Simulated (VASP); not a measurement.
The system is LuAs.

```xyz
2
Lattice="0.0000 2.8382 2.8382 2.8382 0.0000 2.8382 2.8382 2.8382 0.0000" Properties=species:S:1:pos:R:3 pbc="T T T"
Lu    2.8382    2.8382    2.8382
As    0.0000    0.0000    0.0000
```

The cell is a database's computed one.

```yaml
Program: VASP 6.6.1
Task: relaxation of cell and atoms
Functional: vdW-DF2
Potentials_or_basis: VASP PAW PBE potentials, release 64 (Lu, As)
Cutoff: 600 eV
k_mesh: 8 × 8 × 8
Occupations: fermi-dirac, width 0.05 eV
Spin: no spin polarisation
```

At the start: pressure 7.4 GPa; volume 22.86 Å³/atom.

Problem. How do energy, volume and symmetry change on relaxing?

Solution. Over 3 steps the energy falls by 46.1 meV/atom and the volume is 25.00 Å³/atom (+9.3 %); space group Fm-3m (No. 225, to 0.05 Å).

Step by step:
```csv
step,energy change (eV),largest force (eV/Å),pressure (GPa),volume (Å³)
1,0.0000,0.0000,7.44,45.73
2,-0.0543,0.0000,-3.52,53.12
3,-0.0921,0.0000,0.11,50.00
```

Final structure:
```
Lu As
1.0
     0.00000    2.92398    2.92398
     2.92398    0.00000    2.92398
     2.92398    2.92398    0.00000
Lu As
1 1
Direct
  0.50000 0.50000 0.50000
  0.00000 0.00000 0.00000
```

Caveat: the PAW data sets were made with another functional, which shifts forces and pressure a little.

The vdW-DF2 cell relaxation behind this (2 atoms in its input) took 2.2 min on one MPI rank of AMD EPYC 9R45 (Zen 5). The command was `mpirun -np 1 vasp_std > vasp.out`. The host was shared, so the time is rough.
